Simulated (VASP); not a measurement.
# Li2Mg (P6_3/mmc) in VASP: single point with PBEsol+D3(BJ)

Aim: the single point of Li2Mg with PBEsol+D3(BJ).

All numbers are computed with VASP 6.6.1; they aren't measurements. Logs are shortened: lines on timing, memory, paths and dates and some standing lists are left out, and cuts for length are marked.

**1. The cell of the first run**

It takes space group P6_3/mmc (No. 194, hexagonal). Conventional cell: a = 3.078 Å, b = 3.078 Å, c = 15.434 Å, α = 90.00°, β = 90.00°, γ = 120.00°. Within 4.1 Å of Li (site symmetry 3m) lie 9 Li at 3.08 to 3.11 Å and 3 Mg at 3.13 Å. Mg (site symmetry -6m2) has 6 Mg at 3.08 Å and 6 Li at 3.13 Å within 4.1 Å.

**2. Single point, PBEsol+D3(BJ)**

Input file INCAR:

```
ALGO = Normal
EDIFF = 1E-7
ENCUT = 520
GGA = PS
ISIF = 2
ISMEAR = 1
IVDW = 12
LASPH = T
LCHARG = F
LREAL = F
LWAVE = F
NBANDS = 17
NELM = 60
PREC = Accurate
SIGMA = 0.1
```

Input file KPOINTS:

```
k-points
0
Gamma
  8 8 2
```

Input file POSCAR:

```
Li2Mg
1.0
    3.0782700000      0.0000000000      0.0000000000
   -1.5391300000      2.6658600000      0.0000000000
    0.0000000000      0.0000000000     15.4339000000
Li Mg
4 2
Direct
    0.6666666667      0.3333333333      0.5827900000
    0.6666666667      0.3333333333      0.9172100000
    0.3333333333      0.6666666667      0.0827900000
    0.3333333333      0.6666666667      0.4172100000
    0.3333333333      0.6666666667      0.7500000000
    0.6666666667      0.3333333333      0.2500000000
```

Potentials or basis: VASP PAW PBE potentials, release 64 (Li_sv, Mg).

On the command line:

```bash
$ cat potpaw_PBE.64/Li_sv/POTCAR potpaw_PBE.64/Mg/POTCAR > POTCAR
$ mpirun -np 1 vasp_std > vasp.out
```

OUTCAR:

```text
EDIFF = 1E-7
   ENCUT = 520
   GGA = PS
   ISIF = 2
   ISMEAR = 1
   IVDW = 12
   LASPH = T
   LREAL = F
   NELM = 60
   PREC = Accurate
 IVDW          = 12

 ion  position               nearest neighbor table
   1  0.667  0.333  0.583-
   2  0.667  0.333  0.917-
   3  0.333  0.667  0.083-
   4  0.333  0.667  0.417-
   5  0.333  0.667  0.750-
   6  0.667  0.333  0.250-

  LATTYP: Found a hexagonal cell.
 ALAT       =     3.0782700000
 C/A-ratio  =     5.0138226991

  Lattice vectors:

 A1 = (   3.0782700000,   0.0000000000,   0.0000000000)
 A2 = (  -1.5391300000,   2.6658600000,   0.0000000000)
 A3 = (   0.0000000000,   0.0000000000,  15.4339000000)

Analysis of symmetry for initial positions (statically):
=====================================================================
 Subroutine PRICEL returns:
 Original cell was already a primitive cell.

 Routine SETGRP: Setting up the symmetry group for a
 hexagonal supercell.

 Subroutine GETGRP returns: Found 24 space group operations
 (whereof 12 operations were pure point group operations)
 out of a pool of 24 trial point group operations.

The static configuration has the point symmetry D_3d.
 The point group associated with its full space group is D_6h.

Analysis of symmetry for dynamics (positions and initial velocities):
=====================================================================
 Subroutine PRICEL returns:
 Original cell was already a primitive cell.

 Routine SETGRP: Setting up the symmetry group for a
 hexagonal supercell.

 Subroutine GETGRP returns: Found 24 space group operations
 (whereof 12 operations were pure point group operations)
 out of a pool of 24 trial point group operations.

The dynamic configuration has the point symmetry D_3d.
 The point group associated with its full space group is D_6h.

 Subroutine INISYM returns: Found 24 space group operations
 (whereof 12 operations are pure point group operations),
 and found     1 'primitive' translations

----------------------------------------------------------------------------------------

                                     Primitive cell

  volume of cell :     126.6542

  direct lattice vectors                    reciprocal lattice vectors
[... 91 lines left out ...]
   LREAL  =      F    real-space projection
   EDIFFG = 0.1E-05   stopping-criterion for IOM
   NSW    =      0    number of steps for IOM
   IBRION =     -1    ionic relax: 0-MD 1-quasi-New 2-CG
   NFREE  =      0    steps in history (QN), initial steepest desc. (CG)
   ISIF   =      2    stress and relaxation
   ISYM   =      2    0-nonsym 1-usesym 2-fastsym
   POTIM  = 0.5000    time-step for ionic-motion
   TEBEG  =    0.0;   TEEND  =   0.0 temperature during run
   PSTRESS=    0.0 pullay stress
   NELECT =      16.0000    total number of electrons
   NUPDOWN=      -1.0000    fix difference up-down
   EMIN   =  10.00;   EMAX   =-10.00  energy-range for DOS
   EFERMI =   0.00;   METHOD = LEGACY
   ISMEAR =     1;   SIGMA  =   0.10  broadening in eV -4-tet -1-fermi 0-gaus
   EFERMI_NEDOS =   21; number of points for ismear=-14 and -15
   IALGO  =     38    algorithm
   IMIX   =      4    mixing-type and parameters
     AMIX     =   0.40;   BMIX     =  1.00
     AMIX_MAG =   1.60;   BMIX_MAG =  1.00
  volume/ion in A,a.u.               =      21.11       142.45
  Fermi-wavevector in a.u.,A,eV,Ry     =   0.821438  1.552293  9.180678  0.674761
  Thomas-Fermi vector in A             =   1.932597
   LORBIT       =      0    0 simple, 1 ext, 2 COOP (PROOUT), +10 PAW based schemes
   GGA     = PS    functional components
   LHFCALC =     F    Hartree Fock is set to
   AEXX    =    0.0000 exact exchange contribution
   IVDW    =    12    specifies the selected vdW correction
   LEPSILON=     F    determine dielectric tensor
   LRPA    =     F    only Hartree local field effects (RPA)
 non-spin polarized calculation
 Methfessel and Paxton  Order N= 1 SIGMA  =   0.10
  energy-cutoff  :      520.00
  volume of cell :      126.65
 maximum number of plane-waves:      3444
 NGX is ok and might be reduce to    24
   NGX = 11   NGY = 11   NGZ = 57

 number of electron      15.9999964 magnetization

 Free energy of the ion-electron system (eV)
  ---------------------------------------------------
  ext. energy  EPLUGINS =         0.00000000
  ---------------------------------------------------
  free energy    TOTEN  =       -11.35302159 eV

  energy without entropy =      -11.35143181  energy(sigma->0) =      -11.35249166

 E-fermi :   1.3191     XC(G=0):  -7.5770

 val. band max:        1.2818317624   @ k =   0.3750  -0.0000   0.0000
 cond. band min:       1.3356030263   @ k =   0.2500   0.2500   0.5000
 fundamental gap:      0.0537712639
 Fermi energy:         1.3191116262

 k-point     1 :       0.0000    0.0000    0.0000
  band No.  band energies     occupation
      1     -44.5644      2.00000
      2     -44.5644      2.00000
      3     -44.5568      2.00000
      4     -44.5567      2.00000
      5      -4.3377      2.00000
      6      -4.2932      2.00000
[... 377 lines left out ...]
      4     -44.5470      2.00000
      5       1.2802      1.60642
      6       1.2802      1.60642
[... 9 lines left out ...]
     16       5.2435      0.00000
     17       6.1134      0.00000

------------------------ aborting loop because EDIFF is reached ----------------------------------------

 Edisp (eV)   -1.10107

 E8    (eV) :    -0.7151

  FORCE on cell =-STRESS in cart. coord.  units (eV):
  Direction    XX          YY          ZZ          XY          YZ          ZX
  --------------------------------------------------------------------------------------
  -------------------------------------------------------------------------------------
  Total      -1.38996    -1.38996    -1.41818    -0.00000     0.00000    -0.00000
  in kB     -17.58295   -17.58295   -17.94002    -0.00003     0.00000    -0.00000
  external pressure =      -17.70 kB  Pullay stress =        0.00 kB

 VOLUME and BASIS-vectors are now :
 -----------------------------------------------------------------------------
  energy-cutoff  :      520.00
  volume of cell :      126.65
      direct lattice vectors                 reciprocal lattice vectors
     3.078270000  0.000000000  0.000000000     0.324857794  0.187556127  0.000000000
    -1.539130000  2.665860000  0.000000000     0.000000000  0.375113472  0.000000000
     0.000000000  0.000000000 15.433900000     0.000000000  0.000000000  0.064792437

 POSITION                                       TOTAL-FORCE (eV/Angst)
 -----------------------------------------------------------------------------------
      1.53914      0.88862      8.99472        -0.000000      0.000000     -0.017169
      1.53914      0.88862     14.15613         0.000000      0.000000      0.017169
      0.00000      1.77724      1.27777         0.000000      0.000000     -0.017169
      0.00000      1.77724      6.43918        -0.000000      0.000000      0.017169
      0.00000      1.77724     11.57542        -0.000000      0.000000      0.000000
      1.53914      0.88862      3.85847         0.000000     -0.000000      0.000000
 -----------------------------------------------------------------------------------
    total drift:                               -0.000000      0.000000      0.000000

  FREE ENERGIE OF THE ION-ELECTRON SYSTEM (eV)
  ---------------------------------------------------
  free  energy   TOTEN  =       -12.4540885432 eV

  energy  without entropy=      -12.4524987560  energy(sigma->0) =      -12.45355861
```

Wall time 55 s (1 thread of Intel Xeon 8259CL, shared host); peak memory 0.25 GiB.

What came out:

- Free energy: -12.4541 eV
- Largest force: 0.017 eV/Å
- Band gap on the k mesh: zero (bands 8 and 9 overlap by 2.98 eV)
- Dispersion energy per atom: -0.184 eV

Forces in eV/Å, atoms in the order of the input:
```
Li   0.000  0.000 -0.017
Li   0.000  0.000  0.017
Li   0.000  0.000 -0.017
Li   0.000  0.000  0.017
Mg   0.000  0.000  0.000
Mg   0.000  0.000  0.000
```

Caveat: the cutoff is under 1.25 times the usual one of these potentials, so pressure, stress and relaxed cells hold a basis-set (Pulay) error; the PAW data sets were made with another functional, which shifts forces and pressure a little.
